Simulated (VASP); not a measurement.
# Y2H2C (P-3m1) in VASP: further runs, part 2 of 2

VASP 6.6.1. Earlier steps stand in the parts before.

## 3. Single point, PBEsol (strain +0.080 along x and y, -0.040 along z)

File INCAR:

```
SYSTEM = Y2H2C
PREC     = Accurate       ! precision mode
ENCUT    = 520            ! plane-wave cutoff, eV
EDIFF    = 1E-6           ! SCF threshold, eV
ISMEAR   = 0              ! smearing method
SIGMA    = 0.15           ! smearing width, eV
LREAL    = .FALSE.        ! projectors in reciprocal space
LASPH    = .TRUE.         ! aspherical terms in the spheres
NELM     = 60             ! most SCF steps
ALGO     = Normal         ! electronic algorithm
ISIF     = 2              ! what is computed and relaxed
LWAVE    = .FALSE.        ! write WAVECAR
LCHARG   = .TRUE.         ! write CHGCAR
GGA      = PS             ! functional
LELF     = .TRUE.         ! ELF
LVHAR    = .TRUE.       
NBANDS   = 22             ! bands
```

File KPOINTS:

```
regular mesh
0
G
  18 18 8
  0 0 0
```

File POSCAR:

```
Y2H2C
1.0
    3.9480468468      0.0000000000      0.0000000000
   -1.9740234234      3.4191088646      0.0000000000
    0.0000000000      0.0000000000      5.7574080000
Y H C
2 2 1
Direct
    0.3333333333      0.6666666667      0.2265000000
    0.6666666667      0.3333333333      0.7735000000
    0.3333333333      0.6666666667      0.6070000000
    0.6666666667      0.3333333333      0.3930000000
    0.0000000000      0.0000000000      0.0000000000
```

Potentials or basis: VASP PAW PBE potentials, release 64 (Y_sv, H, C).

The run is started by

```
cat potpaw_PBE.64/Y_sv/POTCAR potpaw_PBE.64/H/POTCAR potpaw_PBE.64/C/POTCAR > POTCAR
mpirun -np 1 vasp_std > vasp.out
```

Wall time 3.7 min (1 thread of Intel Xeon 6975P-C (Granite Rapids), shared host); peak memory 0.55 GiB.

Results (log left out):

```
Free energy            : -32.1206 eV
Pressure               : -11.1 GPa
Largest force          : 0.303 eV/Å
Band gap on the k mesh : zero (bands 14 and 15 overlap by 0.79 eV)
```

Forces on the atoms (eV/Å):
```
Y    0.000  0.000 -0.303
Y    0.000  0.000  0.303
H    0.000  0.000  0.295
H    0.000  0.000 -0.295
C    0.000  0.000  0.000
```

Stress tensor (GPa, compression positive):
```
-15.70   0.00   0.00
  0.00 -15.70   0.00
  0.00   0.00  -1.97
```

Levels at points of the mesh, in eV from the Fermi level:
| k point | band 12 | band 13 | band 14 | band 15 | band 16 | band 17 |
| --- | --- | --- | --- | --- | --- | --- |
| (0.00, 0.00, 0.00) | -0.92 | -0.92 | 0.72 | 2.43 | 2.43 | 2.75 |
| (0.50, 0.00, 0.00) | -1.28 | -0.84 | -0.57 | -0.07 | 3.23 | 4.56 |
| (0.00, 0.00, 0.50) | -1.10 | -1.04 | -1.04 | 1.87 | 1.87 | 3.38 |
| (0.50, 0.00, 0.50) | -2.42 | -0.80 | -0.69 | 0.74 | 2.79 | 2.86 |

Caveat: the cell differs from its parent crystal (strain +0.080 along x and y, -0.040 along z); the stress differs along the axes, from -16 to -2 GPa; the PAW data sets were made with another functional, which shifts forces and pressure a little.

## 4. Single point, PBEsol (strain +0.040 along x and y, +0.040 along z)

File INCAR:

```
PREC = Accurate ; ENCUT = 520
EDIFF = 1E-6 ; ISMEAR = 0
SIGMA = 0.15 ; LREAL = F
LASPH = T ; NELM = 100
ALGO = Normal ; ISIF = 2
LWAVE = F ; LCHARG = F
GGA = PS ; NBANDS = 22
```

File KPOINTS:

```
Automatic mesh
0
Gamma
  18 18 8
```

POSCAR: that of step 3 with these lines changed.

```diff
@@ -2,5 +2,5 @@
 1.0
-    3.9480468468      0.0000000000      0.0000000000
-   -1.9740234234      3.4191088646      0.0000000000
-    0.0000000000      0.0000000000      5.7574080000
+    3.8018228895      0.0000000000      0.0000000000
+   -1.9009114447      3.2924752030      0.0000000000
+    0.0000000000      0.0000000000      6.2371920000
 Y H C
```

Potentials or basis: VASP PAW PBE potentials, release 64 (Y_sv, H, C).

The run is started by

```
cat potpaw_PBE.64/Y_sv/POTCAR potpaw_PBE.64/H/POTCAR potpaw_PBE.64/C/POTCAR > POTCAR
mpirun -np 1 vasp_std > vasp.out
```

OUTCAR:

```text
PREC = Accurate
   ENCUT = 520
   EDIFF = 1E-6
   ISMEAR = 0
   LREAL = F
   LASPH = T
   NELM = 100
   ISIF = 2
   GGA = PS

 ion  position               nearest neighbor table
   1  0.333  0.667  0.227-   3 2.37   4 2.43   4 2.43   4 2.43   5 2.61   5 2.61   5 2.61   2 3.58
                             2 3.58   2 3.58   2 4.06   2 4.06   2 4.06
   2  0.667  0.333  0.773-   4 2.37   3 2.43   3 2.43   3 2.43   5 2.61   5 2.61   5 2.61   1 3.58
                             1 3.58   1 3.58   1 4.06   1 4.06   1 4.06
[... 808 lines left out ...]
  -------------------------------------------------------------------------------------
  Total       -5.7767067     -5.7767067     -5.9850188     -0.0000000     -0.0000000      0.0000000
  in kB     -118.5461337   -118.5461337   -122.8209911     -0.0000000     -0.0000000      0.0000000
  external PRESSURE =    -119.9710862 kB  Pullay stress =       0.0000000 kB

 VOLUME and BASIS-vectors are now :
 -----------------------------------------------------------------------------
  energy-cutoff  :      520.00
  volume of cell :       78.07
      direct lattice vectors                 reciprocal lattice vectors
     3.801822889  0.000000000  0.000000000     0.263031716  0.151861432  0.000000000
    -1.900911445  3.292475203  0.000000000     0.000000000  0.303722865  0.000000000
     0.000000000  0.000000000  6.237192000     0.000000000  0.000000000  0.160328558

 POSITION                                       TOTAL-FORCE (eV/Angst)
 -----------------------------------------------------------------------------------
     -0.00000      2.19498      1.41272        -0.000000      0.000000     -0.782801
      1.90091      1.09749      4.82447         0.000000     -0.000000      0.782801
     -0.00000      2.19498      3.78598         0.000000     -0.000000      0.089078
      1.90091      1.09749      2.45122        -0.000000      0.000000     -0.089078
      0.00000      0.00000      0.00000         0.000000      0.000000      0.000000
 -----------------------------------------------------------------------------------
    total drift:                                0.000000     -0.000000      0.000000

  FREE ENERGIE OF THE ION-ELECTRON SYSTEM (eV)
  ---------------------------------------------------
  free  energy   TOTEN  =       -32.3531859358 eV

  energy  without entropy=      -32.3481053642  energy(sigma->0) =      -32.35064565
```

It took 2.9 min on 1 thread of Intel Xeon 6975P-C (Granite Rapids), shared host; peak memory 0.55 GiB.

Results:

| Quantity | Value |
| --- | --- |
| Free energy | -32.3532 eV |
| Pressure | -12.0 GPa |
| Largest force | 0.783 eV/Å |
| Band gap on the k mesh | zero (bands 14 and 15 overlap by 0.80 eV) |

Forces on the atoms (eV/Å):
```
Y    0.000  0.000 -0.783
Y    0.000  0.000  0.783
H    0.000  0.000  0.089
H    0.000  0.000 -0.089
C    0.000  0.000  0.000
```

Caveat: the cell differs from its parent crystal (strain +0.040 along x and y, +0.040 along z); the cell stands under tension; the PAW data sets were made with another functional, which shifts forces and pressure a little.

## 5. Overview

| cell | gap on the mesh (eV) | pressure (GPa) | largest force (eV/Å) |
| --- | --- | --- | --- |
| a = 3.802, b = 3.802, c = 5.997 Å, angles 90.0, 90.0, 120.0°, 5 atoms | none | -9.3 | 0.41 |
| a = 3.948, b = 3.948, c = 5.757 Å, angles 90.0, 90.0, 120.0°, 5 atoms | none | -11.1 | 0.30 |
| a = 3.802, b = 3.802, c = 6.237 Å, angles 90.0, 90.0, 120.0°, 5 atoms | none | -12.0 | 0.78 |

Alike in all rows: task single point; level PBEsol; potentials or basis VASP PAW PBE potentials, release 64 (Y_sv, H, C); no spin polarisation; k mesh 18 × 18 × 8; cutoff (eV) 520; smearing gaussian 0.15 eV.

Caveats: the PAW data sets were made with another functional, which shifts forces and pressure a little; the cell stands under tension (at least some runs); the stress differs along the axes, from -16 to -2 GPa (at least some runs).

Absolute energies hang on the potentials; compare differences alone.
